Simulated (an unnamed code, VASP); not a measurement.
# Si57O97 (amorphous SiO1.7): VASP beside the unnamed code

One calculation is typed for both programs; each brings its own data sets. How far apart do they land? Of the first pair: The structure shown is the start of the unnamed-code relaxation below; VASP solves that cell, so the two are compared at the walk's first step.

Calculated with the unnamed code; plane waves, with VASP 6.6.1 beside it; PBE.

## Step 1: Set-up

The cell holds 154 atoms: 57 Si and 97 O. Cell: a = 12.865 Å, b = 12.985 Å, c = 12.702 Å, α = 89.1°, β = 90.3°, γ = 89.2°. As first built, before any earlier steps moved the atoms or strained the cell (in the runner's words): 154 atoms (57 Si, 97 O) placed at random at 2.22 g/cm^3, melted at 5000 K for 10 ps at fixed volume with the Tersoff Si-O potential (Munetoh et al., Comput. Mater. Sci. 39, 334 (2007)). Quenched from 5000 K to 100 K at 30 K/ps and fixed volume, held 5 ps.

## Step 2: unnamed code: relaxation, PBE

The unnamed code runs on its PAW soft_1 files.

The two programs are compared at the cell with which this relaxation starts, whose forces are those of its first step.

Contents of input.yaml:

```yaml
crystal:
  lattice:
    - [12.86481, 0.08489, -0.03488]
    - [0.08489, 12.98439, 0.09886]
    - [-0.03488, 0.09886, 12.70147]
  atoms:
    - { symbol: Si, position: [0.1822, 0.22914, 0.9151] }
    - { symbol: Si, position: [0.88878, 0.22939, 0.75231] }
    - { symbol: Si, position: [0.75203, 0.01368, 0.1485] }
    - { symbol: Si, position: [0.93575, 0.59332, 0.52899] }
    - { symbol: Si, position: [0.54348, 0.16863, 0.62175] }
    - { symbol: Si, position: [0.02973, 0.16712, 0.09259] }
    - { symbol: Si, position: [0.21237, 0.53366, 0.16993] }
    - { symbol: Si, position: [0.31897, 0.08794, 0.07487] }
    - { symbol: Si, position: [0.74736, 0.90557, 0.35756] }
    - { symbol: Si, position: [0.32864, 0.41946, 0.86575] }
    - { symbol: Si, position: [0.74151, 0.07176, 0.52556] }
    - { symbol: Si, position: [0.0799, 0.60838, 0.34808] }
    - { symbol: Si, position: [0.48067, 0.37459, 0.28404] }
    - { symbol: Si, position: [0.56439, 0.40607, 0.82404] }
    - { symbol: Si, position: [0.64912, 0.32835, 0.128] }
    - { symbol: Si, position: [0.3643, 0.9063, 0.83876] }
    - { symbol: Si, position: [0.50046, 0.96884, 0.29458] }
    - { symbol: Si, position: [0.04804, 0.35483, 0.86909] }
    - { symbol: Si, position: [0.73749, 0.07806, 0.83737] }
    - { symbol: Si, position: [0.92933, 0.14755, 0.41811] }
    - { symbol: Si, position: [0.01873, 0.63724, 0.12626] }
    - { symbol: Si, position: [0.57838, 0.59918, 0.71871] }
    - { symbol: Si, position: [0.93999, 0.38068, 0.57362] }
    - { symbol: Si, position: [0.279, 0.9122, 0.07007] }
    - { symbol: Si, position: [0.08815, 0.13035, 0.70868] }
    - { symbol: Si, position: [0.52472, 0.06057, 0.86546] }
    - { symbol: Si, position: [0.39444, 0.40016, 0.6432] }
    - { symbol: Si, position: [0.22729, 0.53475, 0.49015] }
    - { symbol: Si, position: [0.84841, 0.21674, 0.21169] }
    - { symbol: Si, position: [0.40997, 0.6703, 0.561] }
[... 118 atom lines left out ...]
    - { symbol: O, position: [0.42398, 0.87624, 0.33258] }
    - { symbol: O, position: [0.38441, 0.68106, 0.30417] }
    - { symbol: O, position: [0.15917, 0.15021, 0.80982] }
    - { symbol: O, position: [0.86553, 0.85814, 0.38026] }
    - { symbol: O, position: [0.05668, 0.3395, 0.55193] }
    - { symbol: O, position: [0.77124, 0.803, 0.59397] }
kpoints:
  mp_grid: { grid: [1, 1, 1] }
hamiltonian:
  xc: pbe
  pseudopotentials: { kind: paw, paw: { folder: soft_1 } }
scf:
  occupations: { method: gaussian, width: 0.025 }
output:
  forces: true
  eigenvalues: true
  stress: true
relax:
  f_tol: 0.05
  max_steps: 70
```

On the command line:

```console
dft run input.yaml --threads 4 --pin off --max-ram 15872MiB --backend cpu --events-out ev --progress --plain --runs-dir out
```

Numbers of over 12 decimals in the logs are rounded to 6 here.

Output:

```text
Warning: output.stress: scf.convergence.dr2_threshold = 1e-7 eV (the SCF's general default) is looser than the 1.08e-8 eV advised for a printed stress (1e-10 eV for each atom of the cell: 154, of which 108 are counted). What an SCF threshold leaves in a stress goes as its square root, and in the free energy as the threshold itself, and one threshold admits the most on a small cell: [figures from the program's tests c [...]
Engine: dft, aarch64-unknown-linux-gnu
Pseudopotentials: kind: paw
Pseudopotential: Si, paw, valence charge 4, recommended cutoff 420 eV (normal), soft_1/Si.paw
Pseudopotential: O, paw, valence charge 6, recommended cutoff 420 eV (normal), soft_1/O.paw
Functional definition: PBE
  parameter kappa = 0.804
  parameter beta = 0.066725
  exchange = pbe_x(kappa = kappa, mu = beta*pi^2/3)
  correlation = pbe_c(beta = beta)
Crystal: 154 atoms, lattice volume = 2121.442 Å³
Basis set: ecut = 420 eV, 41481 PW (Γ), exchange–correlation on 180×180×180 points (8 copies of the dense FFT grid, shifted against one another)
Bands: 559, of which v1, the nominal top of the filled ones, is band 405 counted from 1 (404 counted from 0)
Symmetry: 1 space group operations
Space group: P1 (ITA 1), of the structure as read, at distance tolerance 1.3e-4 Å
k-points: 1
Non-local potential: Si, projectors of the file, l = 0: 2, l = 1: 2, l = 2: 1
Non-local potential: O, projectors of the file, l = 0: 2, l = 1: 2, l = 2: 1
PAW form: soft (Blöchl's): semilocal exchange-correlation on the pseudo side does not see the compensation charge
PAW one-centre angular grid: Si, 110 points (default); XC on 64 Gauss nodes
PAW one-centre angular grid: O, 110 points (default); XC on 64 Gauss nodes
Initial density: superposition of atomic densities (chi_scale 0.1, normalization cell, long waves kept (reshape's long-wave potential 0.73 eV rms))
Initial wavefunctions: pseudopotential atomic-orbital guess
Functional: x = pbe(κ = 0.804, μ = 0.219515), c = pbe(β = 0.066725)
SCF iter   1: F=—  HF=-91485.023238 eV  |F-HF|=—  |Δ(HF+E_count)|=         —  Δρ=1.20e-1  dr2=2.85e2  ethr=3.10e-3  ⟨swp⟩=6.0  Hψ=2516  notcnv=0  defer=101
preconditioner: auto → Resta (q_TF=auto, 2.324 Å⁻¹)  ε∞=2.8  [insulator: Δε(μ)=1.656 eV  Ē_g=16.933 eV  σ=0.025 eV  W_gap=1.00  n_scr=460 (ndim 8)  ℏωp=22.9 eV  f_vac=0.099  D(μ)=0.00/eV (n_scr^D=0)  ε∞_Penn≈2.8]
SCF iter   2: F=—  HF=-91408.594133 eV  |F-HF|=—  |Δ(HF+E_count)|=    7.64e1  Δρ=4.18e-2  dr2=2.44e1  ethr=3.10e-3  ⟨swp⟩=3.0  Hψ=1368  notcnv=0  defer=146
SCF iter   3: F=—  HF=-91404.636192 eV  |F-HF|=—  |Δ(HF+E_count)|=    3.96e0  Δρ=1.99e-2  dr2=6.92e0  ethr=3.01e-3  ⟨swp⟩=3.0  Hψ=651  notcnv=0  defer=147
SCF iter   4: F=—  HF=-91404.101254 eV  |F-HF|=—  |Δ(HF+E_count)|=   5.35e-1  Δρ=7.17e-3  dr2=1.41e0  ethr=8.55e-4  ⟨swp⟩=3.0  Hψ=976  notcnv=0  defer=147
SCF iter   5: F=—  HF=-91404.008016 eV  |F-HF|=—  |Δ(HF+E_count)|=   9.32e-2  Δρ=2.03e-3  dr2=2.00e-1  ethr=1.74e-4  ⟨swp⟩=3.0  Hψ=980  notcnv=0  defer=147
SCF iter   6: F=—  HF=-91404.021320 eV  |F-HF|=—  |Δ(HF+E_count)|=   1.33e-2  Δρ=1.24e-3  dr2=6.01e-2  ethr=2.46e-5  ⟨swp⟩=3.0  Hψ=624  notcnv=0  defer=147
SCF iter   7: F=—  HF=-91404.029777 eV  |F-HF|=—  |Δ(HF+E_count)|=   8.46e-3  Δρ=8.47e-4  dr2=2.41e-2  ethr=7.42e-6  ⟨swp⟩=2.0  Hψ=862  notcnv=0  defer=147
SCF iter   8: F=—  HF=-91404.026829 eV  |F-HF|=—  |Δ(HF+E_count)|=   2.95e-3  Δρ=1.85e-4  dr2=1.54e-3  ethr=2.98e-6  ⟨swp⟩=2.0  Hψ=954  notcnv=0  defer=147
SCF iter   9: F=—  HF=-91404.028471 eV  |F-HF|=—  |Δ(HF+E_count)|=   1.64e-3  Δρ=7.17e-4  dr2=6.28e-2  ethr=1.90e-7  ⟨swp⟩=3.0  Hψ=776  notcnv=0  defer=147
SCF iter  10: F=—  HF=-91404.027320 eV  |F-HF|=—  |Δ(HF+E_count)|=   1.15e-3  Δρ=1.58e-4  dr2=1.72e-3  ethr=1.90e-7  ⟨swp⟩=3.0  Hψ=724  notcnv=0  defer=147
SCF iter  11: F=—  HF=-91404.027182 eV  |F-HF|=—  |Δ(HF+E_count)|=   1.38e-4  Δρ=7.68e-5  dr2=7.58e-4  ethr=1.90e-7  ⟨swp⟩=2.0  Hψ=743  notcnv=0  defer=147
[...]
- { symbol: Si, position: [0.818738, 0.896027, 0.655681] }
    - { symbol: Si, position: [0.246324, 0.355718, 0.312139] }
    - { symbol: Si, position: [0.201036, 0.921166, 0.406260] }
    - { symbol: Si, position: [0.342219, 0.794986, 0.277719] }
    - { symbol: Si, position: [0.966034, 0.914712, 0.355490] }
    - { symbol: Si, position: [0.888101, 0.477538, 0.997589] }
    - { symbol: Si, position: [0.155187, 0.511155, 0.727967] }
    - { symbol: Si, position: [0.110458, 0.227171, 0.558480] }
    - { symbol: Si, position: [0.479255, 0.592381, 0.323974] }
    - { symbol: Si, position: [0.637873, 0.195117, 0.921544] }
    - { symbol: O, position: [0.960807, 0.763072, 0.780977] }
    - { symbol: O, position: [0.990651, 0.555392, 0.416084] }
    - { symbol: O, position: [0.488327, 0.739420, 0.492149] }
    - { symbol: O, position: [0.073433, 0.425021, 0.763659] }
    - { symbol: O, position: [0.265361, 0.138369, 0.976645] }
    - { symbol: O, position: [0.616400, 0.288750, 0.830680] }
    - { symbol: O, position: [0.873190, 0.387731, 0.458598] }
    - { symbol: O, position: [0.406021, 0.683288, 0.948880] }
    - { symbol: O, position: [0.018800, 0.754680, 0.076112] }
    - { symbol: O, position: [0.935757, 0.256462, 0.125567] }
    - { symbol: O, position: [0.262961, 0.499285, 0.796071] }
    - { symbol: O, position: [0.941538, 0.033902, 0.364551] }
    - { symbol: O, position: [0.674112, 0.452304, 0.120918] }
    - { symbol: O, position: [0.310945, 0.591037, 0.116871] }
    - { symbol: O, position: [0.839979, 0.147255, 0.506521] }
    - { symbol: O, position: [0.930098, 0.291207, 0.846252] }
    - { symbol: O, position: [0.562887, 0.651247, 0.824319] }
    - { symbol: O, position: [0.458668, 0.826225, 0.817961] }
    - { symbol: O, position: [0.658820, 0.264334, 0.027545] }
    - { symbol: O, position: [0.021082, 0.880215, 0.249074] }
    - { symbol: O, position: [0.747368, 0.921421, 0.228897] }
    - { symbol: O, position: [0.122156, 0.817327, 0.643867] }
    - { symbol: O, position: [0.372796, 0.475684, 0.971528] }
    - { symbol: O, position: [0.180377, 0.501811, 0.603421] }
[...]
- { symbol: O, position: [0.726864, 0.015349, 0.411390] }
    - { symbol: O, position: [0.818493, 0.623804, 0.493588] }
    - { symbol: O, position: [0.410656, 0.879229, 0.342398] }
    - { symbol: O, position: [0.382473, 0.676678, 0.304390] }
    - { symbol: O, position: [0.161496, 0.146797, 0.813052] }
    - { symbol: O, position: [0.860928, 0.852457, 0.385320] }
    - { symbol: O, position: [0.056280, 0.340915, 0.546614] }
    - { symbol: O, position: [0.771205, 0.804504, 0.583170] }
```

Wall time 9.2 min (4 threads of Arm Neoverse V2, shared host); peak memory 3.1 GiB.

## Step 3: VASP: single point, PBE, start cell, pair 1

The same cell, functional, mesh and smearing now go to VASP, with its own data sets.

Lines of VASP's logs that name or quote its potential files are left out.

Contents of INCAR:

```
SYSTEM = Si57O97
PREC = Accurate
ENCUT = 520
EDIFF = 1E-06
NELM = 120
ISMEAR = 0
SIGMA = 0.025
LREAL = Auto
ALGO = Normal
GGA = PE
NBANDS = 512
LORBIT = 11
LWAVE = .FALSE.
LCHARG = .FALSE.
ISIF = 2
LASPH = .TRUE.
GGA_COMPAT = .FALSE.
```

Contents of POSCAR:

```
Si57O97
1.0
   12.8648100000      0.0848900000     -0.0348800000
    0.0848900000     12.9843900000      0.0988600000
   -0.0348800000      0.0988600000     12.7014700000
Si O
57 97
Direct
    0.1821998775      0.2291417901      0.9150989747
    0.8887785885      0.2293891644      0.7523084481
    0.7520296624      0.0136763768      0.1485008230
    0.9357529981      0.5933176467      0.5289926034
    0.5434803551      0.1686330575      0.6217536656
    0.0297278288      0.1671178286      0.0925889396
    0.2123719340      0.5336617702      0.1699291287
    0.3189667265      0.0879380146      0.0748678702
    0.7473563655      0.9055726527      0.3575604145
    0.3286398723      0.4194585756      0.8657498135
    0.7415064461      0.0717628456      0.5255587952
    0.0798998148      0.6083771358      0.3480811860
    0.4806684621      0.3745894721      0.2840406505
    0.5643901156      0.4060663728      0.8240418003
    0.6491188654      0.3283513727      0.1279993929
    0.3642976613      0.9063001623      0.8387619597
    0.5004605647      0.9688398068      0.2945782308
    0.0480374436      0.3548263757      0.8690881772
    0.7374909705      0.0780562022      0.8373681982
    0.9293303220      0.1475521504      0.4181112923
    0.0187261877      0.6372365985      0.1262575087
    0.5783765450      0.5991771822      0.7187072928
    0.9399899454      0.3806798705      0.5736228041
    0.2790019509      0.9122021690      0.0700667940
    0.0881515626      0.1303531879      0.7086808071
    0.5247217211      0.0605725027      0.8654599898
    0.3944376400      0.4001596793      0.6432009995
    0.2272867847      0.5347535858      0.4901528739
    0.8484062003      0.2167411170      0.2116893069
    0.4099684281      0.6703000487      0.5610007216
[... 118 atom lines left out ...]
    0.4239795599      0.8762390417      0.3325806710
    0.3844125077      0.6810637382      0.3041678126
    0.1591702403      0.1502133911      0.8098197895
    0.8655328678      0.8581406185      0.3802594507
    0.0566763892      0.3395018949      0.5519293212
    0.7712395892      0.8030034073      0.5939718725
```

Contents of KPOINTS:

```
Automatic mesh
0
Gamma
1 1 1
0 0 0
```

The projector-augmented-wave data sets are Si and O (PBE family, release 64).

On the command line:

```console
export OMP_NUM_THREADS=3
mpirun -np 1 vasp_gam
```

Output:

```text
[banner, memory and clock lines left out]
running    1 mpi-ranks, on    1 nodes
[...]
Offloading initialized ...    1 GPUs detected
[...]
LDA part: xc-table for (Slater+PW92), standard interpolation
 POSCAR, INCAR and KPOINTS ok, starting setup
[...]
entering main loop
       N       E                     dE             d eps       ncg     rms          rms(c)
DAV:   1     0.740814304663E+04    0.74081E+04   -0.47700E+05  1048   0.154E+03
DAV:   2    -0.629990949314E+03   -0.80381E+04   -0.77750E+04  1264   0.374E+02
DAV:   3    -0.129865482839E+04   -0.66866E+03   -0.66366E+03  1200   0.114E+02
DAV:   4    -0.131316452460E+04   -0.14510E+02   -0.14439E+02  1216   0.180E+01
[...]
DAV:  18    -0.115238855202E+04   -0.24210E-05   -0.92351E-05  1200   0.179E-02    0.167E-02
DAV:  19    -0.115238854577E+04    0.62502E-05   -0.14988E-05  1176   0.987E-03    0.682E-03
DAV:  20    -0.115238854597E+04   -0.20043E-06   -0.74409E-06  1128   0.589E-03
   1 F= -.11523885E+04 E0= -.11523879E+04  d E =-.134856E-02
```

OUTCAR, selected parts (step 3):

```text
  Total      142.7776846    132.6690864    136.6387626      0.8914414      2.7614828     -3.7230478
  in kB      107.8300560    100.1957347    103.1937551      0.6732437      2.0855559     -2.8117591
  external PRESSURE =     103.7398486 kB  Pullay stress =       0.0000000 kB

  FREE ENERGIE OF THE ION-ELECTRON SYSTEM (eV)
  ---------------------------------------------------
  free  energy   TOTEN  =     -1152.3885459728 eV

  energy  without entropy=    -1152.3871974086  energy(sigma->0) =    -1152.38787169

[... 3 further parts left out ...]
[key lines of the parts left out:]
E-fermi :   4.8883
```

The run ends at a pressure of 10.37 GPa, with forces up to 1.3 eV/Å.

[end of part 1 of 2]

[Lines on the potential files, build, host, timing and source positions are cut from VASP's logs without a mark.]

[Logs are printed without paths, hosts, clocks, repeated set-up lines and the standing remarks that a program may print on its own settings, such as how far it seeks lower states.]

[Hosts, paths, dates, database ids (printed as entryN), source tags and the programs' standing remarks are cut or masked in the printed files.]

[VASP runs that did not converge can be left out without a line of their own.]
